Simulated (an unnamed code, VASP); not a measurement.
# TaN in two plane-wave programs, part 2 of 2

Aim: how closely do two programs agree when they are given the same cell, functional and k mesh? The cell is taken from a series of runs on this material, whose earlier steps may have relaxed, scaled, displaced or heated it; both programs get it as it stands.

VASP 6.6.1 and the unnamed code.

So far: Starting point; the unnamed code: relaxation of cell and atoms, BLYP with D3(BJ); VASP: relaxation of cell and atoms, BLYP with D3(BJ).

**3. VASP: relaxation of cell and atoms, BLYP with D3(BJ) (continued)**

Level of this step: BLYP with D3(BJ); plane waves and PAW (Ta_pv, N) (VASP).

Numbers of over 12 decimals in the logs are rounded to 6 here.

Parts of OUTCAR (step 3):

```text
ion  position               nearest neighbor table
   1  0.333  0.667  0.500-   4 2.16   4 2.16   6 2.16   6 2.16   5 2.16   5 2.16   2 3.00   2 3.00
                             2 3.00   3 3.33   3 3.33   3 3.33   3 3.33   3 3.33   3 3.33
   2  0.667  0.333  0.500-   4 2.16   4 2.16   5 2.16   5 2.16   6 2.16   6 2.16   1 3.00   1 3.00
                             1 3.00   3 3.33   3 3.33   3 3.33   3 3.33   3 3.33   3 3.33
   3  0.000  0.000  0.000-   6 2.04   5 2.04   4 2.04   2 3.33   1 3.33   1 3.33   2 3.33   2 3.33
                             2 3.33   1 3.33   1 3.33   2 3.33   2 3.33   1 3.33   1 3.33
   4  0.393  0.000  0.000-   3 2.04   1 2.16   1 2.16   2 2.16   2 2.16
   5  0.607  0.607  0.000-   3 2.04   2 2.16   2 2.16   1 2.16   1 2.16
   6  0.000  0.393  0.000-   3 2.04   1 2.16   1 2.16   2 2.16   2 2.16

  LATTYP: Found a hexagonal cell.
 ALAT       =     5.1960000000
 C/A-ratio  =     0.5602386451

 Subroutine GETGRP returns: Found 12 space group operations
 (whereof 12 operations were pure point group operations)

The static configuration has the point symmetry D_3h.

 Found     72 irreducible k-points:

   k-points           NKPTS =     72   k-points in BZ     NKDIM =     72   number of bands    NBANDS=     30

   dimension x,y,z NGX =    42 NGY =   42 NGZ =   24
   dimension x,y,z NGXF=    84 NGYF=   84 NGZF=   48

   ENCUT  =  600.0 eV  44.10 Ry    6.64 a.u.  10.38 10.38  5.81*2*pi/ulx,y,z

   NELECT =      48.0000    total number of electrons

 k-points in reciprocal lattice and weights: Automatic mesh
   0.00000000  0.00000000  0.00000000       0.001
   0.11111111  0.00000000  0.00000000       0.007
   0.22222222  0.00000000  0.00000000       0.007
   0.33333333 -0.00000000  0.00000000       0.007
   0.44444444  0.00000000  0.00000000       0.007
   0.11111111  0.11111111  0.00000000       0.007
   0.22222222  0.11111111  0.00000000       0.015
   0.33333333  0.11111111  0.00000000       0.015
   0.44444444  0.11111111  0.00000000       0.007
[...]
0.33333333  0.22222222  0.50000000       0.015
   0.33333333  0.33333333  0.50000000       0.002

 Edisp (eV)   -6.13889

 average (electrostatic) potential at core
       1 -35.9084       2 -35.9084       3 -35.2352       4 -61.4782       5 -61.4782
       6 -61.4782

 E-fermi :   8.7579

 k-point     1 :       0.0000    0.0000    0.0000
  band No.  band energies     occupation
    ...
     21       4.5159      2.00000
     22       5.4715      2.00000
     23       6.8686      2.00000
     24       7.8415      2.00000
     25       7.8415      2.00000
     26       9.3861      0.00000
     27       9.3861      0.00000
     28      10.5045      0.00000
     29      10.6762      0.00000
     30      10.6762      0.00000

 k-point     2 :       0.1111    0.0000    0.0000
  band No.  band energies     occupation
    ...
     21       4.7236      2.00000
     22       5.3472      2.00000
     23       6.4356      2.00000
     24       7.7564      2.00000
     25       8.4029      2.00000
     26       9.4813      0.00000
     27       9.5336      0.00000
     28      10.0262      0.00000
     29      10.7205      0.00000
     30      11.2590      0.00000

 k-point     3 :       0.2222    0.0000    0.0000
  band No.  band energies     occupation
    ...
     20       4.1299      2.00000
     21       4.9941      2.00000
     22       5.0264      2.00000
     23       5.9001      2.00000
     24       7.4530      2.00000
     25       9.2304      0.00000
     26       9.7446      0.00000
     27       9.8720      0.00000
     28       9.9447      0.00000
     29      10.8278      0.00000
    ...

 Edisp (eV)   -6.13842

  Total       0.00972     0.00972    -0.00576     0.00000     0.00000     0.00000
  in kB       0.22745     0.22745    -0.13467     0.00000     0.00000     0.00000
  external pressure =        0.11 kB  Pullay stress =        0.00 kB

  energy-cutoff  :      600.00
  volume of cell :       68.47
      direct lattice vectors                 reciprocal lattice vectors
     5.210848895 -0.000000000  0.000000000     0.191907311  0.110797738 -0.000000000
    -2.605424448  4.512727521 -0.000000000    -0.000000000  0.221595475  0.000000000
     0.000000000 -0.000000000  2.911691565    -0.000000000  0.000000000  0.343442970

 POSITION                                       TOTAL-FORCE (eV/Angst)
 -----------------------------------------------------------------------------------
     -0.00000      3.00849      1.45585         0.000000      0.000000      0.000000
      2.60542      1.50424      1.45585         0.000000     -0.000000     -0.000000
     -2.60542      4.51273      2.91169         0.000000      0.000000     -0.000000
     -0.56128      4.51273     -0.00000         0.002685     -0.000000      0.000000
      1.58335      2.74244      2.91169        -0.001342     -0.002325     -0.000000
     -1.02207      1.77028      2.91169        -0.001342      0.002325     -0.000000
 -----------------------------------------------------------------------------------
    total drift:                               -0.000658     -0.000001     -0.000000

  FREE ENERGIE OF THE ION-ELECTRON SYSTEM (eV)
  ---------------------------------------------------
  free  energy   TOTEN  =       -67.7766538309 eV

  energy  without entropy=      -67.7742497201  energy(sigma->0) =      -67.77545178

 reached required accuracy - stopping structural energy minimisation

 total charge
# of ion       s       p       d       tot
------------------------------------------
    1        0.285   6.254   2.399   8.938
    2        0.285   6.254   2.399   8.938
    3        0.330   6.213   2.448   8.990
    4        1.238   2.589   0.000   3.827
    5        1.238   2.589   0.000   3.827
    6        1.238   2.589   0.000   3.827
--------------------------------------------------
tot          4.616  26.487   7.245  38.348

[... 3 further parts left out ...]
```

CONTCAR:

```
TaN
   1.00000000000000
     5.2108488953478078   -0.0000000000000000    0.0000000000000000
    -2.6054244476739039    4.5127275206059423   -0.0000000000000000
     0.0000000000000000   -0.0000000000000000    2.9116915651186281
  Ta              N
     3     3
Direct
     0.3333333332999970    0.6666666667000030    0.5000000000000000
     0.6666666667000030    0.3333333332999970    0.5000000000000000
     0.0000000000000000    1.0000000000000000    1.0000000000000000
     0.3922869866741494    1.0000000000000000    0.0000000000000000
     0.6077131640258475    0.6077131223258498    1.0000000000000000
     0.0000000417999995    0.3922868776741502    1.0000000000000000
```

The run keeps the 12 symmetry operations of its start, so it cannot find a distortion of lower symmetry.

**4. Comparison**

Known differences besides the potentials themselves: the data sets hold 54 valence electrons in the unnamed code (on its default PAW (the set named soft_2) files) and 48 in VASP; the cutoff is 420 eV in the unnamed code and 600 eV in VASP; the unnamed code makes its cores anew for this functional, VASP keeps those of its PBE data sets; VASP's log shows a relativistic correction to its local exchange, the unnamed code's none; the unnamed code adds a Pulay correction to the stress that steers its cell, VASP none. Total energies have different zeros and are not compared.

Both answers:

```csv
quantity,unnamed code,VASP,difference
volume (Å³),68.07,68.47,-0.58 %
"edge a after relaxation, in the typed setting (Å)",5.200,5.211,-0.20 %
"edge c after relaxation, in the typed setting (Å)",2.906,2.912,-0.19 %
```

**5. Outcome**

* difference in volume (relaxation of cell and atoms, BLYP with D3(BJ)): -0.58 %

In words: The difference in volume is -0.58 % (relaxation of cell and atoms, BLYP with D3(BJ)), within the 1.2 % picked in this series as the mark of a large difference, as far as the stopping tolerances let one tell. The data sets hold unlike numbers of valence electrons (54 in the unnamed code and 48 in VASP), so part of the differences may come from the potentials. 2 further pairs of this series are not shown here. Such differences can come from data sets, numerical settings and the points named under the comparisons, not from the functional's error against experiment.

[Lines on the potential files, build, host, timing and source positions are cut from VASP's logs without a mark.]

[Logs are printed without paths, hosts, clocks, repeated set-up lines and the standing remarks that a program may print on its own settings, such as how far it seeks lower states.]

[Hosts, paths, dates, database ids (printed as entryN), source tags and the programs' standing remarks are cut or masked in the printed files.]

[VASP runs that did not converge can be left out without a line of their own.]
